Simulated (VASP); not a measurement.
# CaSi2: how cutoff and mesh change the relaxed cell

Aim: test the relaxed volume of CaSi2 against cutoff and mesh. The starting structure is a computed structure from the Materials Project.

Calculated with VASP 6.6.1; Kohn-Sham DFT with plane waves and PAW; PBEsol.

**1. The starting structure**

It takes space group R-3m (No. 166, trigonal). The conventional cell has a = 3.838 Å, b = 3.838 Å, c = 15.836 Å, α = 90.00°, β = 90.00°, γ = 120.00°. Nearest to Ca lie 8 Si at 3.10 to 3.12 Å. Si has 3 Si at 2.41 Å and 4 Ca at 3.10 to 3.12 Å nearest. Farther neighbours are not listed.

Coordinates:

```
Ca Si
1.0
     1.91913    1.10801    5.27851
    -1.91913    1.10801    5.27851
     0.00000   -2.21602    5.27851
Ca Si
1 2
Direct
  0.00000 0.00000 0.00000
  0.19684 0.19684 0.19684
  0.80316 0.80316 0.80316
```

**2. Reference relaxation**

Input file INCAR:

```
SYSTEM = CaSi2
PREC = Accurate
ENCUT = 450
EDIFF = 1E-06
NELM = 100
ISMEAR = 1
SIGMA = 0.15
LREAL = .FALSE.
ALGO = Normal
GGA = PS
NBANDS = 15
LORBIT = 11
LWAVE = .FALSE.
LCHARG = .FALSE.
KPAR = 2
IBRION = 2
NSW = 50
ISIF = 3
EDIFFG = -0.01
```

Input file POSCAR:

```
CaSi2
1.0
    1.9191307342      1.1080106460      5.2785132902
   -1.9191307342      1.1080106460      5.2785132902
    0.0000000000     -2.2160212920      5.2785132902
Ca Si
1 2
Direct
    0.0000000000      0.0000000000      0.0000000000
    0.1968395500      0.1968395500      0.1968395500
    0.8031604500      0.8031604500      0.8031604500
```

Input file KPOINTS:

```
Automatic mesh
0
Gamma
12 12 12
0 0 0
```

PAW data sets: Ca_sv and Si (PBE family, release 64).

Started as:

```console
> mpirun -np 2 vasp_std
```

The log of the run:

```text
[banner, memory and clock lines left out]
running    2 mpi-ranks, on    1 nodes
 distrk:  each k-point on    1 cores,    2 groups
 distr:  one band on    1 cores,    1 groups

 POSCAR found type information on POSCAR CaSi
 POSCAR found :  2 types and       3 ions
|                                                                             |
|               ----> ADVICE to this user running VASP <----                  |
|                                                                             |
|     You enforced a specific xc type in the INCAR file but a different       |
|     [... a line on the potential file left out ...]
|     I HOPE YOU KNOW WHAT YOU ARE DOING!                                     |
|                                                                             |

 LDA part: xc-table for (Slater+PW92), standard interpolation
 POSCAR, INCAR and KPOINTS ok, starting setup
 FFT: planning ... GRIDC
 FFT: planning ... GRID_SOFT
 FFT: planning ... GRID
 WAVECAR not read
 entering main loop
       N       E                     dE             d eps       ncg     rms          rms(c)
DAV:   1     0.845779511947E+02    0.84578E+02   -0.74819E+03  5670   0.958E+02
DAV:   2    -0.118705694297E+02   -0.96449E+02   -0.93761E+02  6937   0.231E+02
DAV:   3    -0.149841770964E+02   -0.31136E+01   -0.30893E+01  9495   0.380E+01
DAV:   4    -0.150916308353E+02   -0.10745E+00   -0.10739E+00  7672   0.589E+00
DAV:   5    -0.150940176160E+02   -0.23868E-02   -0.23866E-02  9092   0.782E-01    0.555E+00
DAV:   6    -0.149263935776E+02    0.16762E+00   -0.12689E-01  7701   0.196E+00    0.326E+00
DAV:   7    -0.148634285103E+02    0.62965E-01   -0.14275E-01  7624   0.237E+00    0.302E-01
DAV:   8    -0.148629892782E+02    0.43923E-03   -0.20418E-02  7666   0.695E-01    0.154E-01
DAV:   9    -0.148631105187E+02   -0.12124E-03   -0.11791E-03  7792   0.202E-01    0.873E-02
DAV:  10    -0.148631545010E+02   -0.43982E-04   -0.23195E-04  7478   0.784E-02    0.170E-02
DAV:  11    -0.148631503329E+02    0.41681E-05   -0.20632E-05  8125   0.345E-02    0.151E-02
DAV:  12    -0.148631507271E+02   -0.39413E-06   -0.10871E-06  4892   0.670E-03
   1 F= -.14863151E+02 E0= -.14863024E+02  d E =-.148632E+02
[...]
2 F= -.14869861E+02 E0= -.14869716E+02  d E =-.670984E-02
[...]
3 F= -.14870234E+02 E0= -.14870094E+02  d E =-.708344E-02
[...]
4 F= -.14871167E+02 E0= -.14871077E+02  d E =-.932624E-03
 trial-energy change:   -0.000933  1 .order   -0.000933   -0.001359   -0.000508
 step:   1.5385(harm=  1.5385)  dis= 0.00920  next Energy=   -14.871319 (dE=-0.109E-02)
 bond charge predicted
       N       E                     dE             d eps       ncg     rms          rms(c)
DAV:   1    -0.148713215710E+02   -0.15406E-03   -0.62764E-03  5782   0.484E-01    0.312E-02
DAV:   2    -0.148713250789E+02   -0.35079E-05   -0.26565E-04  8246   0.103E-01    0.178E-02
DAV:   3    -0.148713177456E+02    0.73333E-05   -0.12751E-05  7594   0.283E-02    0.804E-03
DAV:   4    -0.148713176401E+02    0.10555E-06   -0.24795E-06  8295   0.109E-02
   5 F= -.14871318E+02 E0= -.14871260E+02  d E =-.108348E-02
 curvature:  -0.83 expect dE=-0.126E-04 dE for cont linesearch -0.110E-07
 trial: gam= 0.00923 g(F)=  0.528E-06 g(S)=  0.145E-04 ort =-0.450E-05 (trialstep = 0.108E+01)
 search vector abs. value=  0.151E-04
 reached required accuracy - stopping structural energy minimisation
```

Elapsed: 4.3 min, on 2 MPI ranks of AMD EPYC 9R14 (Zen 4), shared host; peak memory 0.66 GiB.

Lines that name or quote the potential files are left out of all logs, and their timing lines are given in words.

From OUTCAR (step 2):

```text
ion  position               nearest neighbor table
   1  0.000  0.000  0.000-   3 3.10   2 3.10   3 3.10   3 3.10   2 3.10   2 3.10   3 3.12   2 3.12

  LATTYP: Found a trigonal (rhomboedric) cell.
 ALAT       =     5.7248102957
 COS(alpha) =     0.7752410902

 Subroutine GETGRP returns: Found 12 space group operations
 (whereof 12 operations were pure point group operations)

The static configuration has the point symmetry D_3d.

 Found    189 irreducible k-points:

   k-points           NKPTS =    189   k-points in BZ     NKDIM =    189   number of bands    NBANDS=     15

   dimension x,y,z NGX =    40 NGY =   40 NGZ =   40
   dimension x,y,z NGXF=    80 NGYF=   80 NGZF=   80

   ENCUT  =  450.0 eV  33.07 Ry    5.75 a.u.   9.90  9.90  9.90*2*pi/ulx,y,z

   NELECT =      18.0000    total number of electrons

 k-points in reciprocal lattice and weights: Automatic mesh
   0.00000000  0.00000000  0.00000000       0.001
   0.08333333 -0.00000000  0.00000000       0.003
   0.16666667  0.00000000  0.00000000       0.003
   0.25000000 -0.00000000  0.00000000       0.003
   0.33333333  0.00000000  0.00000000       0.003
   0.41666667 -0.00000000 -0.00000000       0.003
   0.50000000 -0.00000000  0.00000000       0.002
   0.08333333  0.08333333  0.00000000       0.003
   0.16666667  0.08333333  0.00000000       0.007
[...]
-0.41666667  0.50000000  0.41666667       0.003
   0.50000000  0.50000000  0.50000000       0.001

 average (electrostatic) potential at core
       1 -44.1478       2 -83.6570       3 -83.6570

 E-fermi :   5.3237

 k-point     1 :       0.0000    0.0000    0.0000
  band No.  band energies     occupation
    ...
      5      -5.9578      2.00000
      6       1.0492      2.00000
      7       2.8867      2.00000
      8       4.3852      2.00000
      9       4.3852      2.00000
     10       7.4266     -0.00000
     11       8.2972     -0.00000
     12       8.2972     -0.00000
     13       8.3151     -0.00000
     14       8.3151     -0.00000
    ...

 k-point     2 :       0.0833   -0.0000    0.0000
  band No.  band energies     occupation
    ...
      5      -5.8688      2.00000
      6       1.0347      2.00000
      7       3.0089      2.00000
      8       3.8118      2.00000
      9       4.2329      2.00000
     10       7.7257     -0.00000
     11       8.0304     -0.00000
     12       8.0869     -0.00000
     13       8.4326      0.00000
     14       8.9042      0.00000
    ...

 k-point     3 :       0.1667    0.0000    0.0000
  band No.  band energies     occupation
    ...
      5      -5.6052      2.00000
      6       0.9465      2.00000
      7       2.7879      2.00000
      8       3.3389      2.00000
      9       3.8801      2.00000
     10       7.2218     -0.00000
     11       7.6537     -0.00000
     12       8.1626     -0.00000
     13       9.1305      0.00000
     14       9.4042      0.00000
    ...

  Total        0.0146724      0.0146724     -0.0217448      0.0000000      0.0000000      0.0000000
  in kB        0.3574923      0.3574923     -0.5298094      0.0000000      0.0000000      0.0000000
  external PRESSURE =       0.0617251 kB  Pullay stress =       0.0000000 kB

  energy-cutoff  :      450.00
  volume of cell :       65.76
      direct lattice vectors                 reciprocal lattice vectors
     1.905241289  1.099991571  5.229440240     0.262433952  0.151516313  0.063741685
    -1.905241289  1.099991571  5.229440240    -0.262433952  0.151516313  0.063741685
     0.000000000 -2.199983142  5.229440240     0.000000000 -0.303032625  0.063741685

 POSITION                                       TOTAL-FORCE (eV/Angst)
 -----------------------------------------------------------------------------------
      0.00000     -0.00000      0.00000         0.000000      0.000000     -0.000000
      0.00000      0.00000      3.10078         0.000000      0.000000     -0.002338
      0.00000      0.00000     12.58754         0.000000      0.000000      0.002338
 -----------------------------------------------------------------------------------
    total drift:                               -0.000000     -0.000000     -0.000000

  FREE ENERGIE OF THE ION-ELECTRON SYSTEM (eV)
  ---------------------------------------------------
  free  energy   TOTEN  =       -14.8713176401 eV

  energy  without entropy=      -14.8711458317  energy(sigma->0) =      -14.87126037

 reached required accuracy - stopping structural energy minimisation

 total charge
# of ion       s       p       d       tot
------------------------------------------
    1        2.044   5.851   0.287   8.182
    2        0.767   0.904   0.000   1.671
    3        0.767   0.904   0.000   1.671
--------------------------------------------------
tot          3.579   7.658   0.287  11.524

[... 3 further parts left out ...]
```

CONTCAR:

```
CaSi2
   1.00000000000000
     1.9052412887758672    1.0999915709454924    5.2294402402987110
    -1.9052412887758672    1.0999915709454924    5.2294402402987110
     0.0000000000000000   -2.1999831418909848    5.2294402402987110
  Ca              Si
     1     2
Direct
     0.0000000000000000    0.0000000000000000    0.0000000000000000
     0.1976487391864271    0.1976487391864271    0.1976487391864271
     0.8023512608135729    0.8023512608135729    0.8023512608135729
```

The PAW data sets were made with PBE, which is usual practice but a small mismatch for other functionals. The run keeps the 12 symmetry operations of its start, so it cannot find a distortion of lower symmetry.

The reference relaxation ends at 21.919 Å³ an atom.

**3. Relaxation with a cutoff of 270 eV**

Against step 2 the input has ENCUT = 270.

Edit INCAR of step 2 so:

```diff
@@ -2,3 +2,3 @@
 PREC = Accurate
-ENCUT = 450
+ENCUT = 270
 EDIFF = 1E-06
```

POSCAR is that of step 2.

KPOINTS is that of step 2.

Started as:

```console
> mpirun -np 2 vasp_std
```

The log of the run:

```text
[banner, memory and clock lines left out]
running    2 mpi-ranks, on    1 nodes
[...]
[... a notice as in an earlier step ...]

 LDA part: xc-table for (Slater+PW92), standard interpolation
 POSCAR, INCAR and KPOINTS ok, starting setup
[...]
entering main loop
       N       E                     dE             d eps       ncg     rms          rms(c)
DAV:   1     0.587199727620E+02    0.58720E+02   -0.56733E+03  5702   0.658E+02
DAV:   2    -0.129679436662E+02   -0.71688E+02   -0.69708E+02  7154   0.184E+02
DAV:   3    -0.150332190672E+02   -0.20653E+01   -0.20560E+01  9532   0.289E+01
DAV:   4    -0.150855446213E+02   -0.52326E-01   -0.52311E-01  7358   0.400E+00
[...]
DAV:  10    -0.148651212757E+02   -0.40530E-04   -0.25426E-04  7673   0.708E-02    0.150E-02
DAV:  11    -0.148651178150E+02    0.34607E-05   -0.21072E-05  8071   0.344E-02    0.139E-02
DAV:  12    -0.148651182272E+02   -0.41221E-06   -0.12130E-06  4844   0.698E-03
   1 F= -.14865118E+02 E0= -.14865001E+02  d E =-.148651E+02
[... from here on, the cycles between the ionic steps are left out ...]
   2 F= -.14873219E+02 E0= -.14873080E+02  d E =-.810069E-02
   3 F= -.14873709E+02 E0= -.14873576E+02  d E =-.859123E-02
   4 F= -.14874819E+02 E0= -.14874740E+02  d E =-.111000E-02
   5 F= -.14874996E+02 E0= -.14874953E+02  d E =-.128686E-02
[...]
reached required accuracy - stopping structural energy minimisation
```

Elapsed: 2.3 min, on 2 MPI ranks; peak memory 0.39 GiB.

From OUTCAR (step 3):

```text
  Total        0.0151177      0.0151177     -0.0219399      0.0000000     -0.0000000      0.0000000
  in kB        0.3692022      0.3692022     -0.5358119      0.0000000     -0.0000000      0.0000000
  external PRESSURE =       0.0675308 kB  Pullay stress =       0.0000000 kB

 POSITION                                       TOTAL-FORCE (eV/Angst)
 -----------------------------------------------------------------------------------
      0.00000      0.00000      0.00000        -0.000000     -0.000000     -0.000000
      0.00000      0.00000      3.09914        -0.000000      0.000000     -0.002311
      0.00000      0.00000     12.57557         0.000000     -0.000000      0.002311
 -----------------------------------------------------------------------------------
    total drift:                               -0.000000      0.000000      0.000000

  FREE ENERGIE OF THE ION-ELECTRON SYSTEM (eV)
  ---------------------------------------------------
  free  energy   TOTEN  =       -14.8749963146 eV

  energy  without entropy=      -14.8748654552  energy(sigma->0) =      -14.87495269

[... 2 parts as in an earlier step ...]

[... 2 further parts left out ...]
[key lines of the parts left out:]
E-fermi :   5.3443
```

With a cutoff of 270 eV the cell ends at 21.868 Å³ an atom, -0.23 % from the reference.

**4. Relaxation with a 6×6×6 mesh**

Against step 2 the input has a 6×6×6 mesh.

Edit INCAR of step 3 so:

```diff
@@ -2,3 +2,3 @@
 PREC = Accurate
-ENCUT = 270
+ENCUT = 450
 EDIFF = 1E-06
```

POSCAR is that of step 3.

Input file KPOINTS:

```
Automatic mesh
0
Gamma
6 6 6
0 0 0
```

Started as:

```console
> mpirun -np 2 vasp_std
```

The log of the run:

```text
[... set-up lines as in an earlier step ...]
 entering main loop
       N       E                     dE             d eps       ncg     rms          rms(c)
DAV:   1     0.845084070860E+02    0.84508E+02   -0.75235E+03   960   0.962E+02
DAV:   2    -0.119708246734E+02   -0.96479E+02   -0.93373E+02  1177   0.231E+02
DAV:   3    -0.149858623953E+02   -0.30150E+01   -0.29971E+01  1684   0.374E+01
DAV:   4    -0.150712489828E+02   -0.85387E-01   -0.85346E-01  1267   0.539E+00
[...]
DAV:  10    -0.148380790570E+02   -0.55048E-04   -0.20688E-04  1350   0.729E-02    0.161E-02
DAV:  11    -0.148380750465E+02    0.40105E-05   -0.16628E-05  1360   0.319E-02    0.132E-02
DAV:  12    -0.148380754748E+02   -0.42827E-06   -0.14739E-06   860   0.734E-03
   1 F= -.14838075E+02 E0= -.14837435E+02  d E =-.148381E+02
[...]
2 F= -.14844117E+02 E0= -.14843374E+02  d E =-.604170E-02
[...]
3 F= -.14844744E+02 E0= -.14844018E+02  d E =-.666852E-02
[...]
4 F= -.14845236E+02 E0= -.14844532E+02  d E =-.491908E-03
[...]
5 F= -.14845334E+02 E0= -.14844647E+02  d E =-.590314E-03
[...]
reached required accuracy - stopping structural energy minimisation
```

The job ended after 70 s (2 MPI ranks; peak memory 0.45 GiB).

Parts of OUTCAR (step 4):

```text
  Total       -0.0063917     -0.0063917      0.0146437      0.0000000      0.0000000      0.0000000
  in kB       -0.1555256     -0.1555256      0.3563171      0.0000000      0.0000000      0.0000000
  external PRESSURE =       0.0150886 kB  Pullay stress =       0.0000000 kB

 POSITION                                       TOTAL-FORCE (eV/Angst)
 -----------------------------------------------------------------------------------
      0.00000     -0.00000      0.00000         0.000000      0.000000      0.000000
      0.00000      0.00000      3.08441         0.000000      0.000000      0.006446
      0.00000      0.00000     12.55647        -0.000000      0.000000     -0.006446
 -----------------------------------------------------------------------------------
    total drift:                                0.000000      0.000000     -0.000000

  FREE ENERGIE OF THE ION-ELECTRON SYSTEM (eV)
  ---------------------------------------------------
  free  energy   TOTEN  =       -14.8453343057 eV

  energy  without entropy=      -14.8432737056  energy(sigma->0) =      -14.84464744

[... 1 part as in an earlier step ...]

[... 3 further parts left out ...]
[key lines of the parts left out:]
E-fermi :   5.3256
```

With a 6×6×6 mesh the cell ends at 21.948 Å³ an atom, +0.13 % from the reference, a by +0.2 % and c by -0.3 %.

(Part 1 of 2 ends here.)

[Lines on the potential files, build, host, timing and source positions are cut from VASP's logs without a mark.]

[Logs are printed without paths, hosts, clocks, repeated set-up lines and the standing remarks that a program may print on its own settings, such as how far it seeks lower states.]

[Hosts, paths, dates, database ids (printed as entryN), source tags and the programs' standing remarks are cut or masked in the printed files.]
